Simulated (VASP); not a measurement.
# Be3N2 (P1) in VASP: notebook

The runs below take Be3N2 through single point, with PBEsol.

Program: VASP 6.6.1. These are calculated values, not measurements. Logs are shortened: lines on timing, memory, paths and dates and some standing lists are left out, and cuts for length are marked.

### Step 1. The cell of the first run

The typed cell holds 10 atoms: a = 5.636 Å, b = 2.818 Å, c = 4.667 Å, α = 90.00°, β = 90.00°, γ = 120.00°.

### Step 2. Single point, PBEsol

INCAR

```
PREC = Accurate
ENCUT = 520
EDIFF = 1E-6
ISMEAR = 0
SIGMA = 0.01
LREAL = False
LASPH = True
NELM = 120
ALGO = Normal
ISIF = 2
LWAVE = False
LCHARG = False
GGA = PS
NBANDS = 27
GGA_COMPAT = False
```

KPOINTS

```
Automatic mesh
0
Gamma
  3 3 2
```

POSCAR

```
Be3N2
1.0
    5.6355560000      0.0000000000      0.0000000000
   -1.4088890000      2.4402670000      0.0000000000
    0.0000000000      0.0000000000      4.6670220000
Be N
6 4
Direct
    0.0185581612      0.1442133176     -0.0083807190
    0.3369835831      0.3379761313      0.6490162249
    0.1648937903      0.6463874650      0.3572605829
    0.5030570097     -0.0200420692      0.0130742902
    0.8187024753      0.3320599754      0.6534303888
    0.6721452598      0.6521651114      0.3471483528
    0.1621101144      0.6463288648      0.7360828811
    0.3326209674      0.3086908113      0.2441271972
    0.6628542139      0.6790400395      0.7539865893
    0.8331880540      0.3062582906      0.2583724696
```

Potentials or basis: VASP PAW PBE potentials, release 64 (Be, N).

The run is started by

```sh
> cat potpaw_PBE.64/Be/POTCAR potpaw_PBE.64/N/POTCAR > POTCAR
> mpirun -np 1 vasp_std > vasp.out
```

OUTCAR:

```text
PREC = Accurate
   ENCUT = 520
   EDIFF = 1E-6
   ISMEAR = 0
   LREAL = False
   LASPH = True
   NELM = 120
   ISIF = 2
   GGA = PS

 ion  position               nearest neighbor table
   1  0.019  0.144  0.992-   7 1.71  10 1.82   8 1.98   9 2.08   3 2.10   5 2.15   2 2.26
   2  0.337  0.338  0.649-   7 1.66   9 1.66   7 1.74   8 1.89   3 2.10   6 2.16   3 2.17   1 2.26
                             4 2.31
   3  0.165  0.646  0.357-  10 1.68   8 1.70   8 1.73   7 1.77   2 2.10   1 2.10   2 2.17   5 2.18
                             4 2.30
   4  0.503  0.980  0.013-   9 1.94   8 1.96   8 1.96  10 1.98   6 2.25   6 2.26   5 2.28   3 2.30
                             2 2.31
   5  0.819  0.332  0.653-   9 1.66   9 1.68   7 1.72  10 1.85   6 2.07   1 2.15   3 2.18   6 2.19
                             4 2.28
   6  0.672  0.652  0.347-  10 1.65  10 1.68   8 1.73   9 1.90   5 2.07   2 2.16   5 2.19   4 2.25
                             4 2.26
   7  0.162  0.646  0.736-   2 1.66   1 1.71   5 1.72   2 1.74   3 1.77
   8  0.333  0.309  0.244-   3 1.70   6 1.73   3 1.73   2 1.89   4 1.96   4 1.96   1 1.98
   9  0.663  0.679  0.754-   5 1.66   2 1.66   5 1.68   6 1.90   4 1.94   1 2.08
  10  0.833  0.306  0.258-   6 1.65   6 1.68   3 1.68   1 1.82   5 1.85   4 1.98

  Warning from LATTYP: Monoclinic adjustment (A1->A3, A2->A1, A3->A2)!
  LATTYP: Found a simple orthorhombic cell.
 ALAT       =     2.8177777140
 B/A-ratio  =     1.6562775611
 C/A-ratio  =     1.7320509248

  Lattice vectors:

 A1 = (  -1.4088890000,   2.4402670000,   0.0000000000)
 A2 = (   0.0000000000,   0.0000000000,   4.6670220000)
 A3 = (   4.2266670000,   2.4402670000,   0.0000000000)

Analysis of symmetry for initial positions (statically):
=====================================================================
 Subroutine PRICEL returns:
 Original cell was already a primitive cell.

 Routine SETGRP: Setting up the symmetry group for a
 simple orthorhombic supercell.

 Subroutine GETGRP returns: Found  1 space group operations
 (whereof  1 operations were pure point group operations)
 out of a pool of  8 trial point group operations.

The static configuration has the point symmetry C_1 .

Analysis of symmetry for dynamics (positions and initial velocities):
=====================================================================
 Subroutine PRICEL returns:
 Original cell was already a primitive cell.

 Routine SETGRP: Setting up the symmetry group for a
 simple orthorhombic supercell.

 Subroutine GETGRP returns: Found  1 space group operations
 (whereof  1 operations were pure point group operations)
 out of a pool of  8 trial point group operations.

The dynamic configuration has the point symmetry C_1 .

 Subroutine INISYM returns: Found  1 space group operations
 (whereof  1 operations are pure point group operations),
 and found     1 'primitive' translations

----------------------------------------------------------------------------------------

                                     Primitive cell

  volume of cell :      64.1821

  direct lattice vectors                    reciprocal lattice vectors
     5.635556000  0.000000000  0.000000000     0.177444781  0.102447806  0.000000000
    -1.408889000  2.440267000  0.000000000     0.000000000  0.409791224  0.000000000
     0.000000000  0.000000000  4.667022000     0.000000000  0.000000000  0.214269399

  length of vectors
     5.635556000  2.817777714  4.667022000     0.204895591  0.409791224  0.214269399

  position of ions in fractional coordinates (direct lattice)
     0.018558161  0.144213318  0.991619281
     0.336983583  0.337976131  0.649016225
     0.164893790  0.646387465  0.357260583
     0.503057010  0.979957931  0.013074290
     0.818702475  0.332059975  0.653430389
     0.672145260  0.652165111  0.347148353
     0.162110114  0.646328865  0.736082881
     0.332620967  0.308690811  0.244127197
     0.662854214  0.679040040  0.753986589
     0.833188054  0.306258291  0.258372470

  ion indices of the primitive-cell ions
   primitive index   ion index
                 1           1
                 2           2
                 3           3
                 4           4
                 5           5
                 6           6
                 7           7
                 8           8
                 9           9
                10          10

----------------------------------------------------------------------------------------

 KPOINTS: Automatic mesh

Automatic generation of k-mesh.
 Grid dimensions read from file:
 generate k-points for:    3    3    2

 Generating k-lattice:

  Cartesian coordinates                     Fractional coordinates (reciprocal lattice)
     0.059148260  0.034149269  0.000000000     0.333333333  0.000000000  0.000000000
     0.000000000  0.136597075  0.000000000     0.000000000  0.333333333  0.000000000
     0.000000000  0.000000000  0.107134700     0.000000000  0.000000000  0.500000000

  Length of vectors
     0.068298530  0.136597075  0.107134700

  Shift w.r.t. Gamma in fractional coordinates (k-lattice)
     0.000000000  0.000000000  0.000000000

 Subroutine IBZKPT returns following result:
 ===========================================

 Found     10 irreducible k-points:

 Following reciprocal coordinates:
            Coordinates               Weight
  0.000000  0.000000  0.000000      1.000000
  0.333333  0.000000  0.000000      2.000000
  0.000000  0.333333  0.000000      2.000000
  0.333333  0.333333  0.000000      2.000000
 -0.333333  0.333333  0.000000      2.000000
  0.000000  0.000000  0.500000      1.000000
  0.333333  0.000000  0.500000      2.000000
  0.000000  0.333333  0.500000      2.000000
  0.333333  0.333333  0.500000      2.000000
 -0.333333  0.333333  0.500000      2.000000
   k-points           NKPTS =     10   k-points in BZ     NKDIM =     10   number of bands    NBANDS=     27
   number of dos      NEDOS =    301   number of ions     NIONS =     10
   total plane-waves  NPLWV =  36288
   dimension x,y,z NGX =    42 NGY =   24 NGZ =   36
   dimension x,y,z NGXF=    84 NGYF=   48 NGZF=   72
   ions per type =               6   4
   NGX,Y,Z   is equivalent  to a cutoff of  12.39, 14.16, 12.82 a.u.
   NGXF,Y,Z  is equivalent  to a cutoff of  24.78, 28.32, 25.65 a.u.
 SYSTEM =  unknown system
   PREC   = accura    normal or accurate (medium, high low for compatibility)
   ISTART =      0    job   : 0-new  1-cont  2-samecut
   ICHARG =      2    charge: 1-file 2-atom 10-const
   ISPIN  =      1    spin polarized calculation?
   LNONCOLLINEAR =      F non collinear calculations
   LSORBIT =      F    spin-orbit coupling
   LASPH  =      T    aspherical Exc in radial PAW
   ENCUT  =  520.0 eV  38.22 Ry    6.18 a.u.  10.48  5.24  8.68*2*pi/ulx,y,z
   NELM   =    120;   NELMIN=  2; NELMDL= -5     # of ELM steps
   EDIFF  = 0.1E-05   stopping-criterion for ELM
   LREAL  =      F    real-space projection
   EDIFFG = 0.1E-04   stopping-criterion for IOM
   NSW    =      0    number of steps for IOM
   IBRION =     -1    ionic relax: 0-MD 1-quasi-New 2-CG
   NFREE  =      0    steps in history (QN), initial steepest desc. (CG)
   ISIF   =      2    stress and relaxation
   ISYM   =      2    0-nonsym 1-usesym 2-fastsym
   POTIM  = 0.5000    time-step for ionic-motion
   TEBEG  =    0.0;   TEEND  =   0.0 temperature during run
   PSTRESS=    0.0 pullay stress
   NELECT =      32.0000    total number of electrons
   NUPDOWN=      -1.0000    fix difference up-down
   EMIN   =  10.00;   EMAX   =-10.00  energy-range for DOS
   EFERMI =   0.00;   METHOD = LEGACY
   ISMEAR =     0;   SIGMA  =   0.01  broadening in eV -4-tet -1-fermi 0-gaus
   EFERMI_NEDOS =   21; number of points for ismear=-14 and -15
   IALGO  =     38    algorithm
   IMIX   =      4    mixing-type and parameters
     AMIX     =   0.40;   BMIX     =  1.00
     AMIX_MAG =   1.60;   BMIX_MAG =  1.00
  volume/ion in A,a.u.               =       6.42        43.31
  Fermi-wavevector in a.u.,A,eV,Ry     =   1.298136  2.453121 22.927951  1.685157
  Thomas-Fermi vector in A             =   2.429484
   LORBIT       =      0    0 simple, 1 ext, 2 COOP (PROOUT), +10 PAW based schemes
   GGA     = PS    functional components
   LHFCALC =     F    Hartree Fock is set to
   AEXX    =    0.0000 exact exchange contribution
   IVDW    =     0    specifies the selected vdW correction
   LEPSILON=     F    determine dielectric tensor
   LRPA    =     F    only Hartree local field effects (RPA)
 non-spin polarized calculation
 Gauss-broadening in eV      SIGMA  =   0.01
  energy-cutoff  :      520.00
  volume of cell :       64.18
 maximum number of plane-waves:      1741
 NGX is ok and might be reduce to    42
   NGX = 21   NGY = 11   NGZ = 17

 number of electron      32.0000000 magnetization

 Free energy of the ion-electron system (eV)
  ---------------------------------------------------
  ext. energy  EPLUGINS =         0.00000000
  ---------------------------------------------------
  free energy    TOTEN  =       -67.72737257 eV

  energy without entropy =      -67.72737257  energy(sigma->0) =      -67.72737257

 E-fermi :   7.0069     XC(G=0): -11.8606

 val. band max:        6.9485599442   @ k =   0.0000   0.0000   0.0000
 cond. band min:      11.0180278491   @ k =   0.0000   0.0000   0.5000
 fundamental gap:      4.0694679048
 Fermi energy:         7.0069003988

 k-point     1 :       0.0000    0.0000    0.0000
  band No.  band energies     occupation
      1     -10.1379      2.00000
      2      -7.6161      2.00000
      3      -7.5534      2.00000
      4      -6.8210      2.00000
      5      -1.3461      2.00000
      6      -0.1075      2.00000
[... 19 lines left out ...]
     26      17.9711      0.00000
     27      18.1173      0.00000
[... 241 lines left out ...]
 k-point    10 :      -0.3333    0.3333    0.5000
  band No.  band energies     occupation
      1      -8.2270      2.00000
      2      -8.0425      2.00000
      3      -6.8751      2.00000
      4      -6.8481      2.00000
      5      -0.0902      2.00000
      6       0.6670      2.00000
[... 19 lines left out ...]
     26      17.9840      0.00000
     27      19.6705      0.00000

------------------------ aborting loop because EDIFF is reached ----------------------------------------

  FORCE on cell =-STRESS in cart. coord.  units (eV):
  Direction    XX          YY          ZZ          XY          YZ          ZX
  --------------------------------------------------------------------------------------
  -------------------------------------------------------------------------------------
  Total       -1.1483466      1.7103395      0.0337516     -0.5343942     -1.0772838      1.2841199
  in kB      -28.6661655     42.6951891      0.8425408    -13.3400778    -26.8922258     32.0554723
  external PRESSURE =       4.9571881 kB  Pullay stress =       0.0000000 kB

 VOLUME and BASIS-vectors are now :
 -----------------------------------------------------------------------------
  energy-cutoff  :      520.00
  volume of cell :       64.18
      direct lattice vectors                 reciprocal lattice vectors
     5.635556000  0.000000000  0.000000000     0.177444781  0.102447806  0.000000000
    -1.408889000  2.440267000  0.000000000     0.000000000  0.409791224  0.000000000
     0.000000000  0.000000000  4.667022000     0.000000000  0.000000000  0.214269399

 POSITION                                       TOTAL-FORCE (eV/Angst)
 -----------------------------------------------------------------------------------
     -0.09860      0.35192      4.62791        -0.083507     -0.570825      0.234733
      1.42292      0.82475      3.02897         0.059830     -0.786772      0.039645
      0.01858      1.57736      1.66734        -0.205158      0.316340      0.101678
      1.45435      2.39136      0.06102         0.065242      0.119513     -0.020300
      4.14601      0.81031      3.04957         0.554863      0.172450     -0.133915
      2.86908      1.59146      1.62015        -0.085962      0.133369     -0.140506
      0.00297      1.57721      3.43531         0.059174      0.587752      0.065830
      1.43959      0.75329      1.13935        -0.206462      0.423695      0.360158
      2.77886      1.65704      3.51887         0.284636     -0.303646     -0.383180
      4.26399      0.74735      1.20583        -0.442657     -0.091877     -0.124143
 -----------------------------------------------------------------------------------
    total drift:                                0.000112     -0.000035     -0.000031

  FREE ENERGIE OF THE ION-ELECTRON SYSTEM (eV)
  ---------------------------------------------------
  free  energy   TOTEN  =       -67.7273725724 eV

  energy  without entropy=      -67.7273725724  energy(sigma->0) =      -67.72737257
```

It took 41 s on 1 thread of Intel Xeon 8259CL, shared host; peak memory 0.18 GiB.

What came out:

```
Free energy            : -67.7274 eV
Pressure               : 0.5 GPa
Largest force          : 0.790 eV/Å
Band gap on the k mesh : 4.07 eV (least direct gap 4.59 eV)
```

Forces in eV/Å, atoms in the order of the input:
```
Be  -0.084 -0.571  0.235
Be   0.060 -0.787  0.040
Be  -0.205  0.316  0.102
Be   0.065  0.120 -0.020
Be   0.555  0.172 -0.134
Be  -0.086  0.133 -0.141
N    0.059  0.588  0.066
N   -0.206  0.424  0.360
N    0.285 -0.304 -0.383
N   -0.443 -0.092 -0.124
```

Caveat: the k points lie up to 0.74 Å⁻¹ apart; the PAW data sets were made with another functional, which shifts forces and pressure a little. A k mesh can miss the band edges.

### Step 3. Single point, PBEsol

INCAR

```
SYSTEM = Be3N2
PREC = Accurate
ENCUT = 520
EDIFF = 1E-6
ISMEAR = 0
SIGMA = 0.01
LREAL = .FALSE.
LASPH = .TRUE.
NELM = 120
ALGO = Normal
ISIF = 2
LWAVE = .FALSE.
LCHARG = .FALSE.
GGA = PS
NBANDS = 27
GGA_COMPAT = .FALSE.
```

KPOINTS

```
regular mesh
0
G
  3 3 2
  0 0 0
```

POSCAR

```
Be3N2
1.0
    5.6355560000      0.0000000000      0.0000000000
   -1.4088890000      2.4402670000      0.0000000000
    0.0000000000      0.0000000000      4.6670220000
Be N
6 4
Direct
    0.0146996918      0.1796209185     -0.0147222361
    0.3477297616      0.3533568253      0.6524753901
    0.1612904803      0.6294176006      0.3685017984
    0.5115196037     -0.0185299396      0.0049161971
    0.8202818735      0.3310072218      0.6670144259
    0.6711173183      0.6412990874      0.3485666020
    0.1569469569      0.6257876700      0.7338514796
    0.3328372451      0.3235186969      0.2443553941
    0.6652567845      0.6787212219      0.7448552846
    0.8278195998      0.2972269018      0.2597253666
```

Potentials or basis: VASP PAW PBE potentials, release 64 (Be, N).

The run is started by

```sh
> cat potpaw_PBE.64/Be/POTCAR potpaw_PBE.64/N/POTCAR > POTCAR
> mpirun -np 1 vasp_std > vasp.out
```

It took 37 s on 1 thread of Intel Xeon 8259CL, shared host; peak memory 0.18 GiB.

The run converged. Its results:

```
Free energy            : -67.3759 eV
Pressure               : 4.5 GPa
Largest force          : 1.970 eV/Å
Band gap on the k mesh : 3.88 eV (least direct gap 4.09 eV)
```

Forces on the atoms (eV/Å):
```
Be   0.485 -0.978  1.640
Be  -0.756 -1.751 -0.429
Be  -0.420  0.919 -0.775
Be  -0.285 -0.139  1.095
Be   0.348  0.431 -1.503
Be  -0.261  0.423 -0.326
N    0.487  1.783 -0.155
N    0.096 -0.296  0.384
N    0.295 -0.328  0.640
N    0.011 -0.065 -0.571
```

Stress tensor (GPa, compression positive):
```
 2.66 -2.32  3.29
-2.32  6.67 -3.27
 3.29 -3.27  4.25
```

Levels at points of the mesh, in eV from the valence-band top:
```
           k point  band 13  band 14  band 15  band 16  band 17  band 18  band 19  band 20
(0.00, 0.00, 0.00)    -1.45    -0.44    -0.13     0.00     5.45     5.79     6.75     7.16
(0.00, 0.00, 0.50)    -1.61    -1.13    -0.67    -0.21     3.88     6.03     6.48     6.97
```

Caveat: the k points lie up to 0.74 Å⁻¹ apart; the PAW data sets were made with another functional, which shifts forces and pressure a little. A k mesh can miss the band edges.
